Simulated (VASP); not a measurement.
# ZrCu (F-43m) in VASP: a series of runs, part 2 of 2

VASP 6.6.1. Earlier steps stand in the parts before.

## Step 4: Single point, PBE

Contents of INCAR:

```
SYSTEM = ZrCu
ALGO = Normal
EDIFF = 1E-6
ENCUT = 520
GGA = PE
ISIF = 2
ISMEAR = 0
LASPH = .TRUE.
LCHARG = .TRUE.
LELF = .TRUE.
LREAL = .FALSE.
LVHAR = .TRUE.
LWAVE = .FALSE.
NBANDS = 18
NELM = 100
PREC = Accurate
SIGMA = 0.1
```

Contents of KPOINTS:

```
k-points
0
G
  16 16 16
  0 0 0
```

Contents of POSCAR:

```
ZrCu
1.0
    0.0000000000      2.9159492952      2.9159492952
    2.9159492952      0.0000000000      2.9159492952
    2.9159492952      2.9159492952      0.0000000000
Zr Cu
1 1
Direct
    0.0000000000      0.0000000000      0.0000000000
    0.7500000000      0.7500000000      0.7500000000
```

Potentials or basis: VASP PAW PBE potentials, release 64 (Zr_sv, Cu).

On the command line:

```console
$ cat potpaw_PBE.64/Zr_sv/POTCAR potpaw_PBE.64/Cu/POTCAR > POTCAR
$ mpirun -np 1 vasp_std > vasp.out
```

OUTCAR:

```text
SYSTEM = ZrCu
   EDIFF = 1E-6
   ENCUT = 520
   GGA = PE
   ISIF = 2
   ISMEAR = 0
   LASPH = .TRUE.
   LREAL = .FALSE.
   NELM = 100
   PREC = Accurate

 ion  position               nearest neighbor table
   1  0.000  0.000  0.000-   2 2.53   2 2.53   2 2.53   2 2.53
   2  0.750  0.750  0.750-   1 2.53   1 2.53   1 2.53   1 2.53

  LATTYP: Found a face centered cubic cell.
 ALAT       =     5.8318985904

  Lattice vectors:

 A1 = (   0.0000000000,   2.9159492952,   2.9159492952)
 A2 = (   2.9159492952,   0.0000000000,   2.9159492952)
 A3 = (   2.9159492952,   2.9159492952,   0.0000000000)

Analysis of symmetry for initial positions (statically):
=====================================================================
 Subroutine PRICEL returns:
 Original cell was already a primitive cell.

 Routine SETGRP: Setting up the symmetry group for a
 face centered cubic supercell.

 Subroutine GETGRP returns: Found 24 space group operations
 (whereof 24 operations were pure point group operations)
 out of a pool of 48 trial point group operations.

The static configuration has the point symmetry T_d .

Analysis of symmetry for dynamics (positions and initial velocities):
=====================================================================
 Subroutine PRICEL returns:
 Original cell was already a primitive cell.

 Routine SETGRP: Setting up the symmetry group for a
 face centered cubic supercell.

 Subroutine GETGRP returns: Found 24 space group operations
 (whereof 24 operations were pure point group operations)
 out of a pool of 48 trial point group operations.

The dynamic configuration has the point symmetry T_d .

 Subroutine INISYM returns: Found 24 space group operations
 (whereof 24 operations are pure point group operations),
 and found     1 'primitive' translations

----------------------------------------------------------------------------------------
[... 104 lines left out ...]
   NELECT =      23.0000    total number of electrons
   NUPDOWN=      -1.0000    fix difference up-down
   EMIN   =  10.00;   EMAX   =-10.00  energy-range for DOS
   EFERMI =   0.00;   METHOD = LEGACY
   ISMEAR =     0;   SIGMA  =   0.10  broadening in eV -4-tet -1-fermi 0-gaus
   EFERMI_NEDOS =   21; number of points for ismear=-14 and -15
   IALGO  =     38    algorithm
   IMIX   =      4    mixing-type and parameters
     AMIX     =   0.40;   BMIX     =  1.00
     AMIX_MAG =   1.60;   BMIX_MAG =  1.00
  volume/ion in A,a.u.               =      24.79       167.32
  Fermi-wavevector in a.u.,A,eV,Ry     =   1.267246  2.394747 21.849753  1.605912
  Thomas-Fermi vector in A             =   2.400404
   LORBIT       =      0    0 simple, 1 ext, 2 COOP (PROOUT), +10 PAW based schemes
   GGA     = PE    functional components
   LHFCALC =     F    Hartree Fock is set to
   AEXX    =    0.0000 exact exchange contribution
   IVDW    =     0    specifies the selected vdW correction
   LEPSILON=     F    determine dielectric tensor
   LRPA    =     F    only Hartree local field effects (RPA)
 non-spin polarized calculation
 Gauss-broadening in eV      SIGMA  =   0.10
  energy-cutoff  :      520.00
  volume of cell :       49.59
 maximum number of plane-waves:      1363
   NGX = 15   NGY = 15   NGZ = 15

 number of electron      22.9999994 magnetization

 Free energy of the ion-electron system (eV)
  ---------------------------------------------------
  ext. energy  EPLUGINS =         0.00000000
  ---------------------------------------------------
  free energy    TOTEN  =       -10.22405894 eV

  energy without entropy =      -10.20201510  energy(sigma->0) =      -10.21303702

 E-fermi :   5.1203     XC(G=0):  -9.7863

 val. band max:        5.1194123835   @ k =  -0.2500   0.1250   0.0000
 cond. band min:       5.1232934708   @ k =  -0.1250   0.1250   0.0000
 fundamental gap:      0.0038810873
 Fermi energy:         5.1203380380

 k-point     1 :       0.0000    0.0000    0.0000
  band No.  band energies     occupation
      1     -44.4252      2.00000
      2     -22.4135      2.00000
      3     -22.4135      2.00000
      4     -22.4135      2.00000
      5      -0.6217      2.00000
      6       1.1747      2.00000
[... 481 lines left out ...]
      5      -0.4643      2.00000
      6       1.1295      2.00000
[... 10 lines left out ...]
     17      13.8824      0.00000
     18      14.3399      0.00000

 [... further k-points ...]
[... 5 lines left out ...]
  --------------------------------------------------------------------------------------
  -------------------------------------------------------------------------------------
  Total        0.0363022      0.0363022      0.0363022      0.0000000      0.0000000     -0.0000000
  in kB        1.1729339      1.1729339      1.1729339      0.0000000      0.0000000     -0.0000000
  external PRESSURE =       1.1729339 kB  Pullay stress =       0.0000000 kB

 VOLUME and BASIS-vectors are now :
 -----------------------------------------------------------------------------
  energy-cutoff  :      520.00
  volume of cell :       49.59
      direct lattice vectors                 reciprocal lattice vectors
     0.000000000  2.915949295  2.915949295    -0.171470746  0.171470746  0.171470746
     2.915949295  0.000000000  2.915949295     0.171470746 -0.171470746  0.171470746
     2.915949295  2.915949295  0.000000000     0.171470746  0.171470746 -0.171470746

 POSITION                                       TOTAL-FORCE (eV/Angst)
 -----------------------------------------------------------------------------------
      0.00000      0.00000      0.00000        -0.000000      0.000000      0.000000
      4.37392      4.37392      4.37392         0.000000     -0.000000     -0.000000
 -----------------------------------------------------------------------------------
    total drift:                                0.000001      0.000001      0.000001

  FREE ENERGIE OF THE ION-ELECTRON SYSTEM (eV)
  ---------------------------------------------------
  free  energy   TOTEN  =       -10.2240589421 eV

  energy  without entropy=      -10.2020151042  energy(sigma->0) =      -10.21303702
```

OSZICAR:

```text
N       E                     dE             d eps       ncg     rms          rms(c)
DAV:   1     0.201671294519E+03    0.20167E+03   -0.11114E+04  5230   0.152E+03
DAV:   2     0.104795991711E+01   -0.20062E+03   -0.19315E+03  5580   0.352E+02
DAV:   3    -0.107693168286E+02   -0.11817E+02   -0.11478E+02  7166   0.961E+01
DAV:   4    -0.115633579777E+02   -0.79404E+00   -0.78866E+00  8798   0.187E+01
DAV:   5    -0.115728218389E+02   -0.94639E-02   -0.94588E-02  6542   0.193E+00    0.126E+01
DAV:   6    -0.115306964590E+02    0.42125E-01   -0.17953E+01  5640   0.897E+01    0.691E+00
DAV:   7    -0.102424378499E+02    0.12883E+01   -0.47458E+00  5752   0.353E+01    0.228E+00
DAV:   8    -0.102354190593E+02    0.70188E-02   -0.27209E-01  7124   0.313E+00    0.132E+00
DAV:   9    -0.102468227292E+02   -0.11404E-01   -0.24401E-01  6500   0.101E+01    0.105E+00
DAV:  10    -0.102239657534E+02    0.22857E-01   -0.75794E-02  6090   0.544E+00    0.741E-02
DAV:  11    -0.102240628511E+02   -0.97098E-04   -0.23021E-03  7682   0.488E-01    0.226E-02
DAV:  12    -0.102240750846E+02   -0.12234E-04   -0.10022E-04  8042   0.155E-01    0.245E-02
DAV:  13    -0.102240589937E+02    0.16091E-04   -0.35930E-05  5770   0.121E-01    0.214E-03
DAV:  14    -0.102240589421E+02    0.51647E-07   -0.23180E-06  4782   0.124E-02
   1 F= -.10224059E+02 E0= -.10213037E+02  d E =-.220438E-01
```

Wall time 64 s (1 thread of Intel Xeon Platinum 8559C (Emerald Rapids), shared host); peak memory 0.27 GiB.

Results:

```
Free energy : -10.2241 eV
Pressure    : 0.1 GPa
```
